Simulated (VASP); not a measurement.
# ScHg (Pm-3m) in VASP: notebook

ScHg is run at these levels: PBEsol+D4; tasks: relaxation of cell and atoms.

All numbers are computed with VASP 6.6.1; they aren't measurements. Logs are shortened: lines on timing, memory, paths and dates and some standing lists are left out, and cuts for length are marked.

**1. The cell of the first run**

Symmetry: Pm-3m, No. 221, cubic system. The conventional cell has a = 3.480 Å, b = 3.480 Å, c = 3.480 Å, α = 90.00°, β = 90.00°, γ = 90.00°. Sc (site symmetry m-3m) has 8 Hg at 3.01 Å and 6 Sc at 3.48 Å within 4.0 Å. Within 4.0 Å of Hg (site symmetry m-3m) lie 8 Sc at 3.01 Å and 6 Hg at 3.48 Å.

**2. Relaxation of cell and atoms, PBEsol+D4**

The input, INCAR:

```
  PREC = Accurate
  ENCUT = 600
  EDIFF = 1E-6
  ISMEAR = 1
  SIGMA = 0.15
  LREAL = False
  LASPH = True
  NELM = 80
  ALGO = Normal
  ISIF = 3
  LWAVE = False
  LCHARG = False
  GGA = PS
  IVDW = 13
  IBRION = 2
  NSW = 80
  EDIFFG = -0.1
```

The input, KPOINTS:

```
regular mesh
0
Gamma
  8 8 8
```

The input, POSCAR:

```
ScHg
1.0
    3.4800000000      0.0000000000      0.0000000000
    0.0000000000      3.4800000000      0.0000000000
    0.0000000000      0.0000000000      3.4800000000
Sc Hg
1 1
Direct
    0.5000000000      0.5000000000      0.5000000000
    0.0000000000      0.0000000000      0.0000000000
```

Potentials or basis: VASP PAW PBE potentials, release 64 (Sc_sv, Hg).

Command:

```bash
$ cat potpaw_PBE.64/Sc_sv/POTCAR potpaw_PBE.64/Hg/POTCAR > POTCAR
$ mpirun -np 1 vasp_std > vasp.out
```

OUTCAR:

```text
PREC = Accurate
   ENCUT = 600
   EDIFF = 1E-6
   ISMEAR = 1
   LREAL = False
   LASPH = True
   NELM = 80
   ISIF = 3
   GGA = PS
   IVDW = 13
   IBRION = 2
   NSW = 80
   EDIFFG = -0.1

 ion  position               nearest neighbor table
   1  0.500  0.500  0.500-   2 3.01   2 3.01   2 3.01   2 3.01   2 3.01   2 3.01   2 3.01   2 3.01

   2  0.000  0.000  0.000-   1 3.01   1 3.01   1 3.01   1 3.01   1 3.01   1 3.01   1 3.01   1 3.01

  LATTYP: Found a simple cubic cell.
 ALAT       =     3.4800000000

  Lattice vectors:

 A1 = (   3.4800000000,   0.0000000000,   0.0000000000)
 A2 = (   0.0000000000,   3.4800000000,   0.0000000000)
 A3 = (   0.0000000000,   0.0000000000,   3.4800000000)

Analysis of symmetry for initial positions (statically):
=====================================================================
 Subroutine PRICEL returns:
 Original cell was already a primitive cell.

 Routine SETGRP: Setting up the symmetry group for a
 simple cubic supercell.

 Subroutine GETGRP returns: Found 48 space group operations
 (whereof 48 operations were pure point group operations)
 out of a pool of 48 trial point group operations.

The static configuration has the point symmetry O_h .

Analysis of symmetry for dynamics (positions and initial velocities):
=====================================================================
 Subroutine PRICEL returns:
 Original cell was already a primitive cell.

 Routine SETGRP: Setting up the symmetry group for a
 simple cubic supercell.

 Subroutine GETGRP returns: Found 48 space group operations
 (whereof 48 operations were pure point group operations)
 out of a pool of 48 trial point group operations.

The dynamic configuration has the point symmetry O_h .

 Subroutine INISYM returns: Found 48 space group operations
 (whereof 48 operations are pure point group operations),
 and found     1 'primitive' translations

----------------------------------------------------------------------------------------

                                     Primitive cell

  volume of cell :      42.1442

  direct lattice vectors                    reciprocal lattice vectors
     3.480000000  0.000000000  0.000000000     0.287356322  0.000000000  0.000000000
     0.000000000  3.480000000  0.000000000     0.000000000  0.287356322  0.000000000
     0.000000000  0.000000000  3.480000000     0.000000000  0.000000000  0.287356322

  length of vectors
     3.480000000  3.480000000  3.480000000     0.287356322  0.287356322  0.287356322

  position of ions in fractional coordinates (direct lattice)
     0.500000000  0.500000000  0.500000000
     0.000000000  0.000000000  0.000000000

  ion indices of the primitive-cell ions
   primitive index   ion index
                 1           1
                 2           2

----------------------------------------------------------------------------------------

 KPOINTS: regular mesh

Automatic generation of k-mesh.
 Grid dimensions read from file:
 generate k-points for:    8    8    8

 Generating k-lattice:

  Cartesian coordinates                     Fractional coordinates (reciprocal lattice)
     0.035919540  0.000000000  0.000000000     0.125000000  0.000000000  0.000000000
     0.000000000  0.035919540  0.000000000     0.000000000  0.125000000  0.000000000
     0.000000000  0.000000000  0.035919540     0.000000000  0.000000000  0.125000000

  Length of vectors
     0.035919540  0.035919540  0.035919540

  Shift w.r.t. Gamma in fractional coordinates (k-lattice)
     0.000000000  0.000000000  0.000000000

 Subroutine IBZKPT returns following result:
 ===========================================

 Found     35 irreducible k-points:

 Following reciprocal coordinates:
            Coordinates               Weight
  0.000000  0.000000  0.000000      1.000000
  0.125000  0.000000  0.000000      6.000000
  0.250000  0.000000  0.000000      6.000000
  0.375000  0.000000  0.000000      6.000000
  0.500000  0.000000  0.000000      3.000000
  0.125000  0.125000  0.000000     12.000000
[... 16 lines left out ...]
  0.375000  0.375000  0.125000     24.000000
  0.500000  0.375000  0.125000     24.000000
 [... further k-points ...]
   k-points           NKPTS =     35   k-points in BZ     NKDIM =     35   number of bands    NBANDS=     15
   number of dos      NEDOS =    301   number of ions     NIONS =      2
   total plane-waves  NPLWV =  21952
   dimension x,y,z NGX =    28 NGY =   28 NGZ =   28
   dimension x,y,z NGXF=    56 NGYF=   56 NGZF=   56
   ions per type =               1   1
   NGX,Y,Z   is equivalent  to a cutoff of  13.38, 13.38, 13.38 a.u.
   NGXF,Y,Z  is equivalent  to a cutoff of  26.75, 26.75, 26.75 a.u.
 SYSTEM =  unknown system
   PREC   = accura    normal or accurate (medium, high low for compatibility)
   ISTART =      0    job   : 0-new  1-cont  2-samecut
   ICHARG =      2    charge: 1-file 2-atom 10-const
   ISPIN  =      1    spin polarized calculation?
[... 10 lines left out ...]
   NFREE  =      1    steps in history (QN), initial steepest desc. (CG)
   ISIF   =      3    stress and relaxation
   ISYM   =      2    0-nonsym 1-usesym 2-fastsym
   POTIM  = 0.5000    time-step for ionic-motion
   TEBEG  =    0.0;   TEEND  =   0.0 temperature during run
   PSTRESS=    0.0 pullay stress
   NELECT =      23.0000    total number of electrons
   NUPDOWN=      -1.0000    fix difference up-down
   EMIN   =  10.00;   EMAX   =-10.00  energy-range for DOS
   EFERMI =   0.00;   METHOD = LEGACY
   ISMEAR =     1;   SIGMA  =   0.15  broadening in eV -4-tet -1-fermi 0-gaus
   EFERMI_NEDOS =   21; number of points for ismear=-14 and -15
   IALGO  =     38    algorithm
   IMIX   =      4    mixing-type and parameters
     AMIX     =   0.40;   BMIX     =  1.00
     AMIX_MAG =   1.60;   BMIX_MAG =  1.00
  volume/ion in A,a.u.               =      21.07       142.20
  Fermi-wavevector in a.u.,A,eV,Ry     =   1.337842  2.528155 24.352000  1.789822
  Thomas-Fermi vector in A             =   2.466359
   LORBIT       =      0    0 simple, 1 ext, 2 COOP (PROOUT), +10 PAW based schemes
   GGA     = PS    functional components
   LHFCALC =     F    Hartree Fock is set to
   AEXX    =    0.0000 exact exchange contribution
   IVDW    =    13    specifies the selected vdW correction
   LEPSILON=     F    determine dielectric tensor
   LRPA    =     F    only Hartree local field effects (RPA)
 conjugate gradient relaxation of ions
 non-spin polarized calculation
 Methfessel and Paxton  Order N= 1 SIGMA  =   0.15
  energy-cutoff  :      600.00
  volume of cell :       42.14
 maximum number of plane-waves:      1426
 NGX is ok and might be reduce to    28
   NGX = 13   NGY = 13   NGZ = 13

--------------------------------------- Ionic step        1  -------------------------------------------

 number of electron      22.9999996 magnetization

 Free energy of the ion-electron system (eV)
  ---------------------------------------------------
  ext. energy  EPLUGINS =         0.00000000
  ---------------------------------------------------
  free energy    TOTEN  =        -8.25307266 eV

  energy without entropy =       -8.25386895  energy(sigma->0) =       -8.25333809

 E-fermi :   4.4436     XC(G=0): -11.1780

 val. band max:        4.4339233671   @ k =   0.3750   0.2500   0.1250
 cond. band min:       4.4536805816   @ k =   0.3750   0.0000   0.0000
 fundamental gap:      0.0197572145
 Fermi energy:         4.4435595130

 k-point     1 :       0.0000    0.0000    0.0000
  band No.  band energies     occupation
      1     -45.4693      2.00000
      2     -24.1279      2.00000
      3     -24.1279      2.00000
      4     -24.1279      2.00000
      5      -4.1976      2.00000
      6      -3.5590      2.00000
      7      -3.5590      2.00000
      8      -2.7129      2.00000
      9      -2.7129      2.00000
     10      -2.7129      2.00000
     11       4.7423     -0.01644
     12       4.7423     -0.01644
     13       6.8910     -0.00000
     14       6.8910     -0.00000
     15       6.8910     -0.00000
[... 480 lines left out ...]
 POSITION                                       TOTAL-FORCE (eV/Angst)
 -----------------------------------------------------------------------------------
      1.71314      1.71314      1.71314         0.000000     -0.000000      0.000000
      0.00000      0.00000      0.00000        -0.000000      0.000000      0.000000
 -----------------------------------------------------------------------------------
    total drift:                                0.000000      0.000000      0.000000

  FREE ENERGIE OF THE ION-ELECTRON SYSTEM (eV)
  ---------------------------------------------------
  free  energy   TOTEN  =        -8.7362290682 eV

  energy  without entropy=       -8.7362981540  energy(sigma->0) =       -8.73625210

--------------------------------------- Ionic step        3  -------------------------------------------

 number of electron      22.9999993 magnetization

 Free energy of the ion-electron system (eV)
  ---------------------------------------------------
  ext. energy  EPLUGINS =         0.00000000
  ---------------------------------------------------
  free energy    TOTEN  =        -8.24897715 eV

  energy without entropy =       -8.24937587  energy(sigma->0) =       -8.24911006

 E-fermi :   4.6566     XC(G=0): -11.3150

 val. band max:        4.6496952510   @ k =   0.3750   0.2500   0.1250
 cond. band min:       4.6901548861   @ k =   0.3750   0.2500   0.0000
 fundamental gap:      0.0404596350
 Fermi energy:         4.6565529032

 k-point     1 :       0.0000    0.0000    0.0000
  band No.  band energies     occupation
      1     -45.1783      2.00000
      2     -23.8392      2.00000
      3     -23.8392      2.00000
      4     -23.8392      2.00000
      5      -4.1422      2.00000
      6      -3.4666      2.00000
      7      -3.4666      2.00000
      8      -2.5633      2.00000
      9      -2.5633      2.00000
     10      -2.5633      2.00000
     11       4.9715     -0.01144
     12       4.9715     -0.01144
     13       7.1981     -0.00000
     14       7.1981     -0.00000
     15       7.1981     -0.00000
[... 440 lines left out ...]
 POSITION                                       TOTAL-FORCE (eV/Angst)
 -----------------------------------------------------------------------------------
      1.72418      1.72418      1.72418         0.000000     -0.000000      0.000000
      0.00000      0.00000      0.00000        -0.000000      0.000000      0.000000
 -----------------------------------------------------------------------------------
    total drift:                                0.000000      0.000000      0.000000

  FREE ENERGIE OF THE ION-ELECTRON SYSTEM (eV)
  ---------------------------------------------------
  free  energy   TOTEN  =        -8.7407449132 eV

  energy  without entropy=       -8.7411436412  energy(sigma->0) =       -8.74087782

 reached required accuracy - stopping structural energy minimisation
```

It took 52 s on 1 thread of Intel Xeon 6975P-C, shared host; peak memory 0.18 GiB.

Results:

```
Free energy                            : -8.7407 eV
Relaxed volume                         : 20.50 Å³/atom
Relaxed cell                           : a = 3.448 Å, b = 3.448 Å, c = 3.448 Å, α = 90.00°, β = 90.00°, γ = 90.00°
Space group after relaxing (to 0.05 Å) : Pm-3m (No. 221)
Energy gained by relaxing              : 4.4 meV/atom
Ionic steps                            : 3
Pressure after relaxing                : -0.1 GPa
Dispersion energy per atom             : -0.246 eV
```

Step by step:
```csv
step,energy change (eV),largest force (eV/Å),pressure (GPa),volume (Å³)
1,0.0000,0.0000,-2.43,42.14
2,-0.0044,0.0000,1.88,40.22
3,-0.0089,0.0000,-0.06,41.01
```

Final structure:
```yaml
crystal:
  lattice:
    - [3.44837, 0.00000, 0.00000]
    - [0.00000, 3.44837, 0.00000]
    - [0.00000, 0.00000, 3.44837]
  atoms:
    - { symbol: Sc, position: [0.50000, 0.50000, 0.50000] }
    - { symbol: Hg, position: [0.00000, 0.00000, 0.00000] }
```

Caveat: the PAW data sets were made with another functional, which shifts forces and pressure a little; spin-orbit coupling is left out, which moves the levels of the heavy elements; pairwise dispersion overbinds metals, which lowers pressure and volume.

**3. Relaxation of cell and atoms, PBEsol+D4, target pressure 5 GPa, at which the enthalpy is minimised**

The input, INCAR:

```
SYSTEM = ScHg
  PREC = Accurate
  ENCUT = 600
  EDIFF = 1E-6
  ISMEAR = 1
  SIGMA = 0.15
  LREAL = .False.
  LASPH = .True.
  NELM = 100
  ALGO = Normal
  ISIF = 3
  LWAVE = .False.
  LCHARG = .False.
  GGA = PS
  IVDW = 13
  IBRION = 2
  NSW = 80
  EDIFFG = -0.1
  PSTRESS = 50.0
```

The input, KPOINTS:

```
regular mesh
0
Gamma
  8 8 8
  0 0 0
```

POSCAR is that of step 2.

Potentials or basis: VASP PAW PBE potentials, release 64 (Sc_sv, Hg).

Command:

```bash
$ cat potpaw_PBE.64/Sc_sv/POTCAR potpaw_PBE.64/Hg/POTCAR > POTCAR
$ mpirun -np 1 vasp_std > vasp.out
```

Wall time 46 s (1 thread of Intel Xeon 6975P-C, shared host); peak memory 0.19 GiB.

It converged, with:

* Free energy: -8.7133 eV
* Relaxed volume: 19.56 Å³/atom
* Relaxed cell: a = 3.395 Å, b = 3.395 Å, c = 3.395 Å, α = 90.00°, β = 90.00°, γ = 90.00°
* Space group after relaxing (to 0.05 Å): Pm-3m (No. 221)
* Energy change on relaxing (the enthalpy is what falls): +9.3 meV/atom
* Ionic steps: 3
* Pressure after relaxing: 4.9 GPa
* Dispersion energy per atom: -0.257 eV

The path:
```csv
step,energy change (eV),largest force (eV/Å),pressure (GPa),volume (Å³)
1,0.0000,0.0000,-2.43,42.14
2,0.1749,0.0000,14.47,36.46
3,0.0186,0.0000,4.94,39.13
```

Final structure:
```yaml
crystal:
  lattice:
    - [3.39490, 0.00000, 0.00000]
    - [0.00000, 3.39490, 0.00000]
    - [0.00000, 0.00000, 3.39490]
  atoms:
    - { symbol: Sc, position: [0.50000, 0.50000, 0.50000] }
    - { symbol: Hg, position: [0.00000, 0.00000, 0.00000] }
```

Levels at points of the mesh, in eV from the Fermi level:
```tsv
k point	band 8	band 9	band 10	band 11	band 12	band 13	band 14	band 15
(0.00, 0.00, 0.00)	-7.34	-7.34	-7.34	0.34	0.34	2.71	2.71	2.71
(0.50, 0.00, 0.00)	-7.58	-7.24	-5.12	-4.12	-0.11	0.81	0.81	2.45
(0.50, 0.50, 0.00)	-7.74	-6.76	-4.17	-1.06	-1.06	0.67	2.27	2.27
(0.50, 0.50, 0.50)	-6.73	-6.73	-2.01	-2.01	-2.01	-0.65	3.30	3.30
```

Caveat: the cell is relaxed towards a set pressure, so the enthalpy falls and the energy may rise; the PAW data sets were made with another functional, which shifts forces and pressure a little; spin-orbit coupling is left out, which moves the levels of the heavy elements; pairwise dispersion overbinds metals, which lowers pressure and volume.

**4. Relaxation of cell and atoms, PBEsol+D4, target pressure 10 GPa, at which the enthalpy is minimised**

The input, INCAR:

```
  PREC = Accurate
  ENCUT = 600
  EDIFF = 1E-6
  ISMEAR = 1
  SIGMA = 0.15
  LREAL = F
  LASPH = T
  NELM = 80
  ALGO = Normal
  ISIF = 3
  LWAVE = F
  LCHARG = F
  GGA = PS
  IVDW = 13
  IBRION = 2
  NSW = 80
  EDIFFG = -0.1
  PSTRESS = 100.0
```

The input, KPOINTS:

```
Automatic mesh
0
Gamma
  8 8 8
```

POSCAR is that of step 3.

Command:

```bash
$ cat potpaw_PBE.64/Sc_sv/POTCAR potpaw_PBE.64/Hg/POTCAR > POTCAR
$ mpirun -np 1 vasp_std > vasp.out
```

Run time: 53 s. Hardware: 1 thread of Intel Xeon 6975P-C, shared host; peak memory 0.18 GiB.

It converged, with:

| Property | Result |
| --- | --- |
| Free energy | -8.6500 eV |
| Relaxed volume | 18.85 Å³/atom |
| Relaxed cell | a = 3.353 Å, b = 3.353 Å, c = 3.353 Å, α = 90.00°, β = 90.00°, γ = 90.00° |
| Space group after relaxing (to 0.05 Å) | Pm-3m (No. 221) |
| Energy change on relaxing (the enthalpy is what falls) | +40.9 meV/atom |
| Ionic steps | 3 |
| Pressure after relaxing | 9.6 GPa |
| Dispersion energy per atom | -0.267 eV |

The path:
```csv
step,energy change (eV),largest force (eV/Å),pressure (GPa),volume (Å³)
1,0.0000,0.0000,-2.43,42.14
2,0.6869,0.0000,33.68,32.94
3,0.0819,0.0000,9.56,37.71
```

Final structure:
```
Sc Hg
1.0
     3.35336    0.00000    0.00000
     0.00000    3.35336    0.00000
     0.00000    0.00000    3.35336
Sc Hg
1 1
Direct
  0.50000 0.50000 0.50000
  0.00000 0.00000 0.00000
```

Levels at points of the mesh, in eV from the Fermi level:
```tsv
k point	band 10	band 11	band 12	band 13	band 14	band 15
(0.00, 0.00, 0.00)	-7.44	0.37	0.37	2.85	2.85	2.85
(0.50, 0.00, 0.00)	-5.14	-4.23	-0.15	0.83	0.83	2.55
(0.50, 0.50, 0.00)	-4.20	-1.08	-1.08	0.73	2.40	2.40
(0.50, 0.50, 0.50)	-2.12	-2.12	-2.12	-0.52	3.46	3.46
```

Caveat: the cell is relaxed towards a set pressure, so the enthalpy falls and the energy may rise; the PAW data sets were made with another functional, which shifts forces and pressure a little; spin-orbit coupling is left out, which moves the levels of the heavy elements; pairwise dispersion overbinds metals, which lowers pressure and volume.

**5. Relaxation of cell and atoms, PBEsol+D4, target pressure 20 GPa, at which the enthalpy is minimised**

The input, INCAR:

```
  PREC = Accurate
  ENCUT = 600
  EDIFF = 1E-6
  ISMEAR = 1
  SIGMA = 0.15
  LREAL = False
  LASPH = True
  NELM = 80
  ALGO = Normal
  ISIF = 3
  LWAVE = False
  LCHARG = False
  GGA = PS
  IVDW = 13
  IBRION = 2
  NSW = 80
  EDIFFG = -0.1
  PSTRESS = 200.0
```

KPOINTS is that of step 4.

POSCAR is that of step 4.

Command:

```bash
$ cat potpaw_PBE.64/Sc_sv/POTCAR potpaw_PBE.64/Hg/POTCAR > POTCAR
$ mpirun -np 1 vasp_std > vasp.out
```

It took 80 s on 1 thread of Intel Xeon 6975P-C, shared host; peak memory 0.19 GiB.

It converged, with:

```
Free energy                                            : -8.4445 eV
Relaxed volume                                         : 17.69 Å³/atom
Relaxed cell                                           : a = 3.283 Å, b = 3.283 Å, c = 3.283 Å, α = 90.00°, β = 90.00°, γ = 90.00°
Space group after relaxing (to 0.05 Å)                 : Pm-3m (No. 221)
Energy change on relaxing (the enthalpy is what falls) : +143.7 meV/atom
Ionic steps                                            : 4
Pressure after relaxing                                : 19.3 GPa
Dispersion energy per atom                             : -0.283 eV
```

Step by step:
```tsv
step	energy change (eV)	largest force (eV/Å)	pressure (GPa)	volume (Å³)
1	0.0000	0.0000	-2.43	42.14
2	3.2348	0.0000	106.72	26.59
3	0.2460	0.0000	17.61	35.75
4	0.2873	0.0000	19.35	35.39
```

Final structure:
```
CELL_PARAMETERS angstrom
3.28313 0.00000 0.00000
0.00000 3.28313 0.00000
0.00000 0.00000 3.28313
ATOMIC_POSITIONS crystal
Sc 0.50000 0.50000 0.50000
Hg 0.00000 0.00000 0.00000
```

Levels at points of the mesh, in eV from the Fermi level:
| k point | band 8 | band 9 | band 10 | band 11 | band 12 | band 13 | band 14 | band 15 |
| --- | --- | --- | --- | --- | --- | --- | --- | --- |
| (0.00, 0.00, 0.00) | -7.62 | -7.62 | -7.62 | 0.41 | 0.41 | 3.09 | 3.09 | 3.09 |
| (0.50, 0.00, 0.00) | -7.90 | -7.49 | -5.16 | -4.42 | -0.24 | 0.85 | 0.85 | 2.74 |
| (0.50, 0.50, 0.00) | -8.12 | -6.92 | -4.27 | -1.10 | -1.10 | 0.84 | 2.63 | 2.63 |
| (0.50, 0.50, 0.50) | -6.89 | -6.89 | -2.32 | -2.32 | -2.32 | -0.29 | 3.75 | 3.75 |

Caveat: the cell is relaxed towards a set pressure, so the enthalpy falls and the energy may rise; the volume moved by over 15 % at a fixed basis, so the end points are rough; the PAW data sets were made with another functional, which shifts forces and pressure a little; spin-orbit coupling is left out, which moves the levels of the heavy elements; pairwise dispersion overbinds metals, which lowers pressure and volume.

**6. Summary**

```tsv
cell	gap on the mesh (eV)	pressure (GPa)
relaxed	none	-0.1
relaxed to 5 GPa	none	4.9
relaxed to 10 GPa	none	9.6
relaxed to 20 GPa	none	19.3
```

Alike in all rows: task relaxation of cell and atoms; level PBEsol+D4; potentials or basis VASP PAW PBE potentials, release 64 (Sc_sv, Hg); no spin polarisation; k mesh 8 × 8 × 8; cutoff (eV) 600; smearing methfessel-paxton 0.15 eV.

Caveats: the PAW data sets were made with another functional, which shifts forces and pressure a little; spin-orbit coupling is left out, which moves the levels of the heavy elements; pairwise dispersion overbinds metals, which lowers pressure and volume; the cell is relaxed towards a set pressure, so the enthalpy falls and the energy may rise (some runs); the volume moved by over 15 % at a fixed basis, so the end points are rough (some runs).

Total energies depend on the potentials used, so only differences within one code and one set of settings carry meaning.
